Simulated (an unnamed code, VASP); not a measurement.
**Cross-check of LuPd3 between VASP and the unnamed code**

Aim: how closely do two programs agree when they are given the same cell, functional and k mesh? The cell is taken from a series of runs on this material, whose earlier steps may have relaxed, scaled, displaced or heated it; both programs get it as it stands.

Method: plane waves, with VASP 6.6.1 beside it; PBEsol, in the unnamed code.

### Step 1. Starting point

The structure is cubic, space group Pm-3m (No. 221). Conventional cell: a = 4.029 Å, b = 4.029 Å, c = 4.029 Å, α = 90.00°, β = 90.00°, γ = 90.00°. Nearest to Lu lie 12 Pd at 2.85 Å. Pd has 4 Lu at 2.85 Å and 8 Pd at 2.85 Å nearest. Farther neighbours are not listed.

### Step 2. The unnamed code: relaxation of cell and atoms, PBEsol

The unnamed code runs on its default PAW (the set named soft_2) files.

The relaxed volume is the usual yardstick between codes: in a stiff, nearly cubic crystal its relative difference is about their pressure difference at one cell divided by the bulk modulus.

File input.yaml:

```yaml
crystal:
  lattice:
    - [4.029, 0.0, 0.0]
    - [0.0, 4.029, 0.0]
    - [0.0, 0.0, 4.029]
  atoms:
    - { symbol: Lu, position: [0.0, 0.0, 0.0] }
    - { symbol: Pd, position: [0.0, 0.5, 0.5] }
    - { symbol: Pd, position: [0.5, 0.0, 0.5] }
    - { symbol: Pd, position: [0.5, 0.5, 0.0] }
kpoints:
  mp_grid: { grid: [8, 8, 8] }
hamiltonian:
  xc: pbesol
scf:
  occupations: { method: gaussian, width: 0.1 }
output:
  forces: true
  stress: true
  eigenvalues: true
relax:
  adjacent_minimum: "off"
  f_tol: 0.005
  max_steps: 80
  cell: { stress_tol: 0.05 }
```

Command:

```bash
> dft run input.yaml --threads 8 --pin off --max-ram 16384MiB --backend cpu --events-out ev --progress --plain --runs-dir out
```

Numbers of over 12 decimals in the logs are rounded to 6 here.

Output:

```text
Engine: dft, aarch64-unknown-linux-gnu
Pseudopotentials: kind: paw
Pseudopotential: Lu, paw, valence charge 25, recommended cutoff 420 eV (normal), Lu.paw
Pseudopotential: Pd, paw, valence charge 18, recommended cutoff 420 eV (normal), Pd.paw
Functional definition: PBEsol
  exchange = pbesol_x
  correlation = pbesol_c
Crystal: 4 atoms, lattice volume = 65.402 Å³
Basis set: ecut = 420 eV, 1309 PW (Γ), exchange–correlation on 54×54×54 points (8 copies of the dense FFT grid, shifted against one another)
Bands: 48, of which v1, the nominal top of the filled ones, is band 40 counted from 1 (39 counted from 0)
Symmetry: 48 space group operations
Space group: Pm-3m (ITA 221), of the structure as read, at distance tolerance 4.0e-5 Å
k-points: 35 of 512
Non-local potential: Lu, projectors of the file, l = 0: 3, l = 1: 2, l = 2: 2, l = 3: 3
Non-local potential: Pd, projectors of the file, l = 0: 2, l = 1: 2, l = 2: 2, l = 3: 1
PAW form: soft (Blöchl's): semilocal exchange-correlation on the pseudo side does not see the compensation charge
PAW frozen core: Lu, regenerated for the run's functional, and the local potential with it (the file was generated under x = pbe(κ = 0.804, μ = 0.219515), c = pbe(β = 0.066725))
PAW frozen core: Pd, regenerated for the run's functional, and the local potential with it (the file was generated under x = pbe(κ = 0.804, μ = 0.219515), c = pbe(β = 0.066725))
PAW one-centre angular grid: Lu, 590 points (default); XC on 64 Gauss nodes
PAW one-centre angular grid: Pd, 590 points (default); XC on 64 Gauss nodes
Initial density: superposition of atomic densities (neutral atoms: chi_scale 0, normalization atom), corrected by the library's trained network
Initial wavefunctions: pseudopotential atomic-orbital guess
Functional: x = pbesol(κ = 0.804, μ = 0.123457), c = pbesol(β = 0.046)
SCF iter   1: F=—  HF=-35335.027504 eV  |F-HF|=—  |Δ(HF+E_count)|=         —  Δρ=1.17e-2  dr2=1.12e-1  ethr=1.77e-3  ⟨swp⟩=6.5  Hψ=7039  notcnv=0
preconditioner: auto → Kerker (q_TF=auto, 2.816 Å⁻¹)  [metal: Δε(μ)=0.046 eV  Ē_g=10.583 eV  σ=0.100 eV  W_gap=0.25  n_scr=26 (ndim 8)  ℏωp=33.4 eV  f_vac=0.000  D(μ)=2.91/eV (n_scr^D=26)]
SCF iter   2: F=—  HF=-35335.007810 eV  |F-HF|=—  |Δ(HF+E_count)|=   1.97e-2  Δρ=4.71e-3  dr2=2.29e-2  ethr=1.42e-4  ⟨swp⟩=2.3  Hψ=3399  notcnv=0  defer=5
SCF iter   3: F=—  HF=-35335.006004 eV  |F-HF|=—  |Δ(HF+E_count)|=   1.81e-3  Δρ=1.59e-3  dr2=1.51e-3  ethr=2.90e-5  ⟨swp⟩=2.1  Hψ=2365  notcnv=0  defer=5
SCF iter   4: F=—  HF=-35335.004627 eV  |F-HF|=—  |Δ(HF+E_count)|=   1.38e-3  Δρ=1.02e-3  dr2=1.04e-3  ethr=1.92e-6  ⟨swp⟩=2.9  Hψ=3377  notcnv=0  defer=14
SCF iter   5: F=—  HF=-35335.004316 eV  |F-HF|=—  |Δ(HF+E_count)|=   3.10e-4  Δρ=4.61e-4  dr2=1.25e-4  ethr=1.32e-6  ⟨swp⟩=2.0  Hψ=2794  notcnv=0  defer=14
SCF iter   6: F=—  HF=-35335.004297 eV  |F-HF|=—  |Δ(HF+E_count)|=   1.90e-5  Δρ=1.29e-4  dr2=1.30e-5  ethr=1.58e-7  ⟨swp⟩=2.1  Hψ=3006  notcnv=0  defer=14
SCF iter   7: F=—  HF=-35335.004310 eV  |F-HF|=—  |Δ(HF+E_count)|=   1.28e-5  Δρ=3.93e-5  dr2=5.31e-7  ethr=1.65e-8  ⟨swp⟩=2.1  Hψ=3024  notcnv=0  defer=14
SCF iter   8: F=-35335.004310 eV  HF=-35335.004310 eV  |F-HF|=3.03e-8  |Δ(HF+E_count)|=   2.86e-7  Δρ=9.60e-6  dr2=4.09e-8  ethr=1.27e-10  ⟨swp⟩=11.7  Hψ=10204  notcnv=0
SCF 1 converged in 8 iterations: F = -35335.004310 eV  dr2 = 4.09e-8
  greatest PAW one-centre occupation: 0.999 electrons in one spin orbital (limit 2), on the Pd atom at site 1 (counted from 0), in its partial waves of l = 0
relax step   1: F+E_penalty+E_count = -35335.00430987 eV  Δ(F+E_penalty+E_count) = +0.000e0 eV  max|allowed force component| = 3.314e-29 eV/Å  Δτ_max = 0.0000 Å  P = -1.324 GPa  Ω = 65.402 Å³  (8 SCF iters, dr2 threshold 1.00e-7 eV, accepted)
[...]
relax step   2: F+E_penalty+E_count = -35335.00239968 eV  Δ(F+E_penalty+E_count) = +1.910e-3 eV  max|allowed force component| = 1.558e-29 eV/Å  Δτ_max = 0.0000 Å  P = +1.969 GPa  Ω = 64.061 Å³  energy of the carried Pulay correction = +5.073e-4 eV  (8 SCF iters, dr2 threshold 4.00e-7 eV, rejected (line search))
[...]
relax step   3: F+E_penalty+E_count = -35335.00684528 eV  Δ(F+E_penalty+E_count) = -2.535e-3 eV  max|allowed force component| = 1.526e-29 eV/Å  Δτ_max = 0.0000 Å  P = -0.032 GPa  Ω = 64.856 Å³  energy of the carried Pulay correction = +2.053e-4 eV  (11 SCF iters, accepted)
[...]
relax step   4: F+E_penalty+E_count = -35335.00663230 eV  Δ(F+E_penalty+E_count) = +2.130e-4 eV  max|allowed force component| = 1.095e-29 eV/Å  Δτ_max = 0.0000 Å  P = -0.030 GPa  Ω = 64.856 Å³  stress off target by 2.98e-2 GPa  SCF on the basis re-selected at this cell (its energy is not comparable with the rows above)  (6 SCF iters)
basis re-selected at this cell: Δ(F+E_penalty+E_count) = +2.130e-4 eV, ΔP = +0.002 GPa vs the last step (what re-selecting the basis moved, of the pressure what is left beyond the Pulay correction that the steps carried, after the strain that the cell walked since its last selection, with what the two solves' SCF thresholds leave and, on support functions, any second-order correction that the steps lacked; it is no m [...]
SCF converged after 6 iterations
Free energy (F): -35335.006632 eV
Harris-Foulkes:  -35335.006632 eV  (|F-HF|=7.28e-12)
Internal energy: -35334.995550 eV  (E = F + TS)
E sigma→0 (E₀):  -35335.001091 eV
Entropy (-TS):   -0.011082 eV (-2.771 meV/atom)
Fermi energy:    19.474953 eV
--- Per-component energies (eV) ---
  E_band       = -258.791167
  E_kinetic    = 1968.980613
  E_local      = -11157.799548  (includes V_loc(G=0)·N_el)
  E_nonlocal   = 1239.191583
  E_hartree    = 4615.501751
  E_xc         = -723.404248
  E_vxc        = -896.155789  (∫ρ·V_xc dr)
  E_paw        = -18311.938442  (= ΣΔE_a)
  E_vpaw       = -644.012089  (= ΣTr[D̂ρ^β])
  E_aug_tail   = 0.000560  (compensation charges beyond the density's cutoff)
  E_ewald      = -12967.627560
  E_core_change = 2.099740  (= ΣΔE_core)
  E_smearing   = -0.011082  (= −TS)
  E_closure    = 0.000000  (closes the sum)
  Σ components = -35335.006632   (vs F -35335.006632, Δ=0.00e0)
--- Forces (eV/Å), atoms counted from 1 ---
  atom   1  Lu    -0.00000000     0.00000000     0.00000000
  atom   2  Pd    -0.00000000    -0.00000000     0.00000000
  atom   3  Pd    -0.00000000     0.00000000     0.00000000
  atom   4  Pd    -0.00000000     0.00000000     0.00000000
  max |Σ_I F_I| component: 3.62e-29 eV/Å
--- Stress (GPa, compression-positive) ---
       -0.029828      -0.000000      -0.000000
       -0.000000      -0.029828      -0.000000
       -0.000000      -0.000000      -0.029828
  P = ⅓ Tr σ = -0.0298 GPa (-0.298 kbar)
--- Band table (eV; the first three rows and the last of 35) ---
  k-point 0: bands = [... 36 lower, 19.6053, 19.6053, 19.6053, 23.1118, 23.1118, 23.1118, 23.6855, 23.6855, ... 4 higher]
  k-point 1: bands = [... 36 lower, 19.2674, 19.2674, 19.6056, 21.9030, 23.1096, 23.1096, 23.5714, 24.2694, ... 4 higher]
  k-point 2: bands = [... 36 lower, 18.6112, 18.7829, 19.6064, 20.2227, 22.8236, 22.8236, 23.2830, 24.4456, ... 4 higher]
  k-point 34: bands = [... 36 lower, 19.2706, 19.2706, 20.3668, 21.1219, 21.1219, 21.1219, 22.6110, 22.6110, ... 4 higher]
--- Relaxed structure (3 steps of the walk, 2 accepted, 1 SCFs on fresh bases) ---
  F+E_penalty+E_count = -35335.00663230 eV   max|allowed force component| = 1.095e-29 eV/Å   (the final SCF, on the basis selected at the relaxed cell)
  cell:  # Å, volume = 64.8560 Å³
    - [4.017755, 0, 0]
    - [0, 4.017755, 0.0]
    - [0, 0, 4.017755]
  atoms:
    - { symbol: Lu, position: [0, 0, 0] }
    - { symbol: Pd, position: [0, 0.5, 0.5] }
    - { symbol: Pd, position: [0.5, 0, 0.5] }
    - { symbol: Pd, position: [0.5, 0.5, 0] }
```

Wall time 4.5 s (8 threads of Arm Neoverse V2, shared host); peak memory 0.52 GiB.

In the SCF lines HF is the Harris–Foulkes energy and dr2 the Hartree energy of the density residual, in eV; the loop may stop once dr2 is under the threshold and the program's other checks hold. Hψ counts applications of the Hamiltonian.

### Step 3. VASP: relaxation of cell and atoms, PBEsol

The same cell, functional, mesh and smearing now go to VASP, with its own data sets.

Lines of VASP's logs that name or quote its potential files are left out.

File INCAR:

```
PREC = Accurate
ENCUT = 600
EDIFF = 1E-6
ISMEAR = 0
SIGMA = 0.1
LREAL = False
LASPH = True
NELM = 80
ALGO = Normal
ISIF = 3
LWAVE = False
LCHARG = False
GGA = PS
IBRION = 2
NSW = 100
EDIFFG = -0.005
```

File POSCAR:

```
LuPd3
1.0
    4.0290000000      0.0000000000      0.0000000000
    0.0000000000      4.0290000000      0.0000000000
    0.0000000000      0.0000000000      4.0290000000
Lu Pd
1 3
Direct
    0.0000000000      0.0000000000      0.0000000000
    0.0000000000      0.5000000000      0.5000000000
    0.5000000000      0.0000000000      0.5000000000
    0.5000000000      0.5000000000      0.0000000000
```

File KPOINTS:

```
regular mesh
0
Gamma
  8 8 8
```

Potentials, in the order of the species: Lu and Pd (PBE family, release 64).

Command:

```bash
> mpirun -np 1 vasp_std > vasp.out
```

Output:

```text
[banner, memory and clock lines left out]
POSCAR found type information on POSCAR LuPd
 POSCAR found :  2 types and       4 ions
|                                                                             |
|                                                                             |
|     You enforced a specific xc type in the INCAR file but a different       |
|     [... a line on the potential file left out ...]
|     I HOPE YOU KNOW WHAT YOU ARE DOING!                                     |
|                                                                             |

 LDA part: xc-table for (Slater+PW92), standard interpolation
 POSCAR, INCAR and KPOINTS ok, starting setup
 FFT: planning ... GRIDC
 FFT: planning ... GRID_SOFT
 FFT: planning ... GRID
 WAVECAR not read
 entering main loop
N       E                     dE             d eps       ncg     rms          rms(c)
DAV:   1     0.400144706114E+03    0.40014E+03   -0.26734E+04  3296   0.554E+03
DAV:   2     0.157943185851E+02   -0.38435E+03   -0.37112E+03  2678   0.705E+02
DAV:   3    -0.255602023529E+02   -0.41355E+02   -0.39878E+02  2548   0.140E+02
DAV:   4    -0.277199501875E+02   -0.21597E+01   -0.21395E+01  3009   0.325E+01
DAV:   5    -0.278215453284E+02   -0.10160E+00   -0.10146E+00  3255   0.581E+00    0.129E+01
DAV:   6    -0.267966399948E+02    0.10249E+01   -0.99528E+00  3318   0.422E+01    0.563E+00
DAV:   7    -0.264037047989E+02    0.39294E+00   -0.12655E+00  3595   0.603E+01    0.305E+00
DAV:   8    -0.263945844192E+02    0.91204E-02   -0.43573E-01  3702   0.111E+01    0.129E+00
DAV:   9    -0.263802933585E+02    0.14291E-01   -0.10547E-01  3545   0.959E+00    0.363E-01
DAV:  10    -0.263828432720E+02   -0.25499E-02   -0.25246E-02  3615   0.475E+00    0.385E-01
DAV:  11    -0.263800275224E+02    0.28157E-02   -0.73064E-03  3601   0.280E+00    0.709E-02
DAV:  12    -0.263800418955E+02   -0.14373E-04   -0.12665E-03  3559   0.564E-01    0.257E-02
DAV:  13    -0.263800486937E+02   -0.67982E-05   -0.93107E-05  3400   0.994E-02    0.105E-02
DAV:  14    -0.263800488826E+02   -0.18891E-06   -0.89196E-07  1426   0.248E-02
   1 F= -.26380049E+02 E0= -.26374531E+02  d E =-.263800E+02
[...]
2 F= -.26378911E+02 E0= -.26373293E+02  d E =0.113770E-02
[...]
3 F= -.26381593E+02 E0= -.26376038E+02  d E =-.154363E-02
       N       E                     dE             d eps       ncg     rms          rms(c)
DAV:   1    -0.263817071938E+02   -0.11509E-03   -0.16399E-03  3859   0.101E+00    0.817E-02
DAV:   2    -0.263815919849E+02    0.11521E-03   -0.39888E-04  3787   0.729E-01    0.271E-02
DAV:   3    -0.263815814366E+02    0.10548E-04   -0.80346E-05  4180   0.295E-01    0.106E-02
DAV:   4    -0.263815833713E+02   -0.19347E-05   -0.14739E-05  3843   0.107E-01    0.800E-03
DAV:   5    -0.263815851736E+02   -0.18023E-05   -0.25445E-06  2261   0.434E-02    0.533E-03
DAV:   6    -0.263815863287E+02   -0.11552E-05   -0.60920E-06  3065   0.285E-02    0.223E-03
DAV:   7    -0.263815862606E+02    0.68081E-07   -0.74015E-07  1385   0.938E-03
   4 F= -.26381586E+02 E0= -.26376033E+02  d E =-.153738E-02
[... lines that VASP prints between these steps are left out, but for these:]
 ZBRENT: interpolating
 reached required accuracy - stopping structural energy minimisation
```

(Continued in part 2 of 2.)

[Lines on the potential files, build, host, timing and source positions are cut from VASP's logs without a mark.]

[Logs are printed without paths, hosts, clocks, repeated set-up lines and the standing remarks that a program may print on its own settings, such as how far it seeks lower states.]

[Hosts, paths, dates, database ids (printed as entryN), source tags and the programs' standing remarks are cut or masked in the printed files.]

[VASP runs that did not converge can be left out without a line of their own.]
